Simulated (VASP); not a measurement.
# LaAu3 (Fm-3m) in VASP: a series of runs

The runs below take LaAu3 through single point, with PBEsol.

Program: VASP 6.6.1. These are calculated values, not measurements. Logs are shortened: lines on timing, memory, paths and dates and some standing lists are left out, and cuts for length are marked.

**1. The cell of the first run**

Symmetry: Fm-3m, No. 225, cubic system. The conventional cell has a = 6.808 Å, b = 6.808 Å, c = 6.808 Å, α = 90.00°, β = 90.00°, γ = 90.00°. La (site symmetry m-3m) has 14 Au at 2.95 to 3.40 Å within 3.9 Å. Within 3.9 Å of Au (site symmetry -43m) lie 4 La at 2.95 Å and 10 Au at 2.95 to 3.40 Å. Au (site symmetry m-3m) has 8 Au at 2.95 Å and 6 La at 3.40 Å within 3.9 Å.

**2. Single point, PBEsol**

File INCAR:

```
SYSTEM = LaAu3
PREC = Accurate ; ENCUT = 520
EDIFF = 1E-6 ; ISMEAR = 1
SIGMA = 0.1 ; LREAL = .FALSE.
LASPH = .TRUE. ; NELM = 80
ALGO = Normal ; ISIF = 2
LWAVE = .FALSE. ; LCHARG = .FALSE.
GGA = PS ; NBANDS = 30
```

File KPOINTS:

```
regular mesh
0
G
  6 6 6
  0 0 0
```

File POSCAR:

```
LaAu3
1.0
    0.0000000000      3.4037930431      3.4037930431
    3.4037930431      0.0000000000      3.4037930431
    3.4037930431      3.4037930431      0.0000000000
La Au
1 3
Direct
    0.0000000000      0.0000000000      0.0000000000
    0.2500000000      0.2500000000      0.2500000000
    0.7500000000      0.7500000000      0.7500000000
    0.5000000000      0.5000000000      0.5000000000
```

Potentials or basis: VASP PAW PBE potentials, release 64 (La, Au).

On the command line:

```console
$ cat potpaw_PBE.64/La/POTCAR potpaw_PBE.64/Au/POTCAR > POTCAR
$ mpirun -np 1 vasp_std > vasp.out
```

OUTCAR:

```text
SYSTEM = LaAu3
   PREC = Accurate
   ENCUT = 520
   EDIFF = 1E-6
   ISMEAR = 1
   LREAL = .FALSE.
   LASPH = .TRUE.
   NELM = 80
   ISIF = 2
   GGA = PS

 ion  position               nearest neighbor table
   1  0.000  0.000  0.000-   3 2.95   3 2.95   3 2.95   2 2.95   3 2.95   2 2.95   2 2.95   2 2.95
                             4 3.40   4 3.40   4 3.40   4 3.40   4 3.40   4 3.40
   2  0.250  0.250  0.250-   1 2.95   1 2.95   1 2.95   1 2.95   4 2.95   4 2.95   4 2.95   4 2.95
                             3 3.40   3 3.40   3 3.40   3 3.40   3 3.40   3 3.40
   3  0.750  0.750  0.750-   4 2.95   4 2.95   4 2.95   1 2.95   4 2.95   1 2.95   1 2.95   1 2.95
                             2 3.40   2 3.40   2 3.40   2 3.40   2 3.40   2 3.40
   4  0.500  0.500  0.500-   2 2.95   2 2.95   2 2.95   2 2.95   3 2.95   3 2.95   3 2.95   3 2.95
                             1 3.40   1 3.40   1 3.40   1 3.40   1 3.40   1 3.40

  LATTYP: Found a face centered cubic cell.
 ALAT       =     6.8075860862

  Lattice vectors:

 A1 = (   0.0000000000,   3.4037930431,   3.4037930431)
 A2 = (   3.4037930431,   0.0000000000,   3.4037930431)
 A3 = (   3.4037930431,   3.4037930431,   0.0000000000)

Analysis of symmetry for initial positions (statically):
=====================================================================
 Subroutine PRICEL returns:
 Original cell was already a primitive cell.

 Routine SETGRP: Setting up the symmetry group for a
 face centered cubic supercell.

 Subroutine GETGRP returns: Found 48 space group operations
 (whereof 48 operations were pure point group operations)
 out of a pool of 48 trial point group operations.

The static configuration has the point symmetry O_h .

Analysis of symmetry for dynamics (positions and initial velocities):
=====================================================================
 Subroutine PRICEL returns:
 Original cell was already a primitive cell.

 Routine SETGRP: Setting up the symmetry group for a
 face centered cubic supercell.

 Subroutine GETGRP returns: Found 48 space group operations
 (whereof 48 operations were pure point group operations)
 out of a pool of 48 trial point group operations.

The dynamic configuration has the point symmetry O_h .

 Subroutine INISYM returns: Found 48 space group operations
 (whereof 48 operations are pure point group operations),
 and found     1 'primitive' translations

----------------------------------------------------------------------------------------

                                     Primitive cell

  volume of cell :      78.8714

  direct lattice vectors                    reciprocal lattice vectors
[... 84 lines left out ...]
   EDIFFG = 0.1E-04   stopping-criterion for IOM
   NSW    =      0    number of steps for IOM
   IBRION =     -1    ionic relax: 0-MD 1-quasi-New 2-CG
   NFREE  =      0    steps in history (QN), initial steepest desc. (CG)
   ISIF   =      2    stress and relaxation
   ISYM   =      2    0-nonsym 1-usesym 2-fastsym
   POTIM  = 0.5000    time-step for ionic-motion
   TEBEG  =    0.0;   TEEND  =   0.0 temperature during run
   PSTRESS=    0.0 pullay stress
   NELECT =      44.0000    total number of electrons
   NUPDOWN=      -1.0000    fix difference up-down
   EMIN   =  10.00;   EMAX   =-10.00  energy-range for DOS
   EFERMI =   0.00;   METHOD = LEGACY
   ISMEAR =     1;   SIGMA  =   0.10  broadening in eV -4-tet -1-fermi 0-gaus
   EFERMI_NEDOS =   21; number of points for ismear=-14 and -15
   IALGO  =     38    algorithm
   IMIX   =      4    mixing-type and parameters
     AMIX     =   0.40;   BMIX     =  1.00
     AMIX_MAG =   1.60;   BMIX_MAG =  1.00
  volume/ion in A,a.u.               =      19.72       133.06
  Fermi-wavevector in a.u.,A,eV,Ry     =   1.347677  2.546741 24.711365  1.816234
  Thomas-Fermi vector in A             =   2.475408
   LORBIT       =      0    0 simple, 1 ext, 2 COOP (PROOUT), +10 PAW based schemes
   GGA     = PS    functional components
   LHFCALC =     F    Hartree Fock is set to
   AEXX    =    0.0000 exact exchange contribution
   IVDW    =     0    specifies the selected vdW correction
   LEPSILON=     F    determine dielectric tensor
   LRPA    =     F    only Hartree local field effects (RPA)
 non-spin polarized calculation
 Methfessel and Paxton  Order N= 1 SIGMA  =   0.10
  energy-cutoff  :      520.00
  volume of cell :       78.87
 maximum number of plane-waves:      2158
   NGX = 17   NGY = 17   NGZ = 17

 number of electron      44.0000005 magnetization

 Free energy of the ion-electron system (eV)
  ---------------------------------------------------
  ext. energy  EPLUGINS =         0.00000000
  ---------------------------------------------------
  free energy    TOTEN  =       -19.37107339 eV

  energy without entropy =      -19.37044965  energy(sigma->0) =      -19.37086548

 E-fermi :   9.9708     XC(G=0): -12.1839

 val. band max:        9.9304395809   @ k =  -0.3333   0.3333   0.1667
 cond. band min:      10.0341218049   @ k =   0.0000   0.0000   0.0000
 fundamental gap:      0.1036822240
 Fermi energy:         9.9708087053

 k-point     1 :       0.0000    0.0000    0.0000
  band No.  band energies     occupation
      1     -22.1717      2.00000
      2      -6.1578      2.00000
      3      -6.1578      2.00000
      4      -6.1578      2.00000
      5       1.7240      2.00000
      6       3.5736      2.00000
[... 517 lines left out ...]
     29      12.8921      0.00000
     30      12.9232      0.00000

------------------------ aborting loop because EDIFF is reached ----------------------------------------

  FORCE on cell =-STRESS in cart. coord.  units (eV):
  Direction    XX          YY          ZZ          XY          YZ          ZX
  --------------------------------------------------------------------------------------
  -------------------------------------------------------------------------------------
  Total        5.2253995      5.2253995      5.2253995      0.0000000      0.0000000      0.0000000
  in kB      106.1477152    106.1477152    106.1477152      0.0000000      0.0000000      0.0000000
  external PRESSURE =     106.1477152 kB  Pullay stress =       0.0000000 kB

 VOLUME and BASIS-vectors are now :
 -----------------------------------------------------------------------------
  energy-cutoff  :      520.00
  volume of cell :       78.87
      direct lattice vectors                 reciprocal lattice vectors
     0.000000000  3.403793043  3.403793043    -0.146894947  0.146894947  0.146894947
     3.403793043  0.000000000  3.403793043     0.146894947 -0.146894947  0.146894947
     3.403793043  3.403793043  0.000000000     0.146894947  0.146894947 -0.146894947

 POSITION                                       TOTAL-FORCE (eV/Angst)
 -----------------------------------------------------------------------------------
      0.00000      0.00000      0.00000         0.000000     -0.000000      0.000000
      1.70190      1.70190      1.70190        -0.000000      0.000000     -0.000000
      5.10569      5.10569      5.10569         0.000000     -0.000000      0.000000
      3.40379      3.40379      3.40379         0.000000     -0.000000      0.000000
 -----------------------------------------------------------------------------------
    total drift:                                0.000000      0.000000      0.000000

  FREE ENERGIE OF THE ION-ELECTRON SYSTEM (eV)
  ---------------------------------------------------
  free  energy   TOTEN  =       -19.3710733872 eV

  energy  without entropy=      -19.3704496510  energy(sigma->0) =      -19.37086548
```

stdout:

```text
POSCAR found type information on POSCAR LaAu
 POSCAR found :  2 types and       4 ions
 scaLAPACK will be used
 -----------------------------------------------------------------------------
|                                                                             |
|                                                                             |
|     You enforced a specific xc type in the INCAR file but a different       |
|     I HOPE YOU KNOW WHAT YOU ARE DOING!                                     |
|                                                                             |
 -----------------------------------------------------------------------------

 LDA part: xc-table for (Slater+PW92), standard interpolation
 POSCAR, INCAR and KPOINTS ok, starting setup
 FFT: planning ... GRIDC
 FFT: planning ... GRID_SOFT
 FFT: planning ... GRID
 WAVECAR not read
 entering main loop
```

Run time: 1.9 min. Hardware: 1 thread of AMD EPYC 7R13 (Zen 3), shared host; peak memory 0.19 GiB.

Results:

```yaml
Free_energy: -19.3711 eV
Pressure: 10.6 GPa
Band_gap_on_the_k_mesh: zero (band 22 reaches 11.10 eV, above the bottom of band 23 at 9.40 eV)
```

Levels at points of the mesh, in eV from the Fermi level:
| k point | band 19 | band 20 | band 21 | band 22 | band 23 | band 24 | band 25 | band 26 |
| --- | --- | --- | --- | --- | --- | --- | --- | --- |
| (0.00, 0.00, 0.00) | -3.32 | -3.32 | 0.06 | 1.13 | 1.13 | 1.13 | 2.21 | 2.21 |
| (0.50, 0.00, 0.00) | -2.94 | -2.94 | -2.12 | 0.40 | 0.40 | 1.20 | 2.71 | 2.71 |
| (0.50, 0.50, 0.00) | -3.25 | -2.42 | -2.35 | -0.83 | 0.78 | 0.78 | 2.81 | 2.81 |

Caveat: the PAW data sets were made with another functional, which shifts forces and pressure a little; spin-orbit coupling is left out, which moves the levels of the heavy elements.

**3. Single point, PBEsol**

This run uses another cell than the first one, of 20.61 Å³/atom, 1.045 times its volume.

File INCAR:

```
PREC = Accurate
ENCUT = 520
EDIFF = 1E-6
ISMEAR = 1
SIGMA = 0.1
LREAL = F
LASPH = T
NELM = 80
ALGO = Normal
ISIF = 2
LWAVE = F
LCHARG = F
GGA = PS
NBANDS = 30
```

File KPOINTS:

```
Automatic mesh
0
Gamma
  6 6 6
```

File POSCAR:

```
LaAu3
1.0
    0.0000000000      3.4546034153      3.4546034153
    3.4546034153      0.0000000000      3.4546034153
    3.4546034153      3.4546034153      0.0000000000
La Au
1 3
Direct
    0.0000000000      0.0000000000      0.0000000000
    0.2500000000      0.2500000000      0.2500000000
    0.7500000000      0.7500000000      0.7500000000
    0.5000000000      0.5000000000      0.5000000000
```

Potentials or basis: VASP PAW PBE potentials, release 64 (La, Au).

On the command line:

```console
$ cat potpaw_PBE.64/La/POTCAR potpaw_PBE.64/Au/POTCAR > POTCAR
$ mpirun -np 1 vasp_std > vasp.out
```

It took 1.9 min on 1 thread of AMD EPYC 7R13 (Zen 3), shared host; peak memory 0.19 GiB.

The run converged. Its results:

| Item | Value |
| --- | --- |
| Free energy | -19.5386 eV |
| Pressure | 4.4 GPa |
| Band gap on the k mesh | zero (band 22 reaches 10.43 eV, above the bottom of band 23 at 8.80 eV) |

Levels at points of the mesh, in eV from the Fermi level:
| k point | band 19 | band 20 | band 21 | band 22 | band 23 | band 24 | band 25 | band 26 |
| --- | --- | --- | --- | --- | --- | --- | --- | --- |
| (0.00, 0.00, 0.00) | -3.21 | -3.21 | 0.03 | 1.10 | 1.10 | 1.10 | 2.13 | 2.13 |
| (0.50, 0.00, 0.00) | -2.88 | -2.88 | -2.12 | 0.43 | 0.43 | 1.12 | 2.57 | 2.57 |
| (0.50, 0.50, 0.00) | -3.14 | -2.38 | -2.35 | -0.86 | 0.76 | 0.76 | 2.66 | 2.66 |

Caveat: the PAW data sets were made with another functional, which shifts forces and pressure a little; spin-orbit coupling is left out, which moves the levels of the heavy elements.
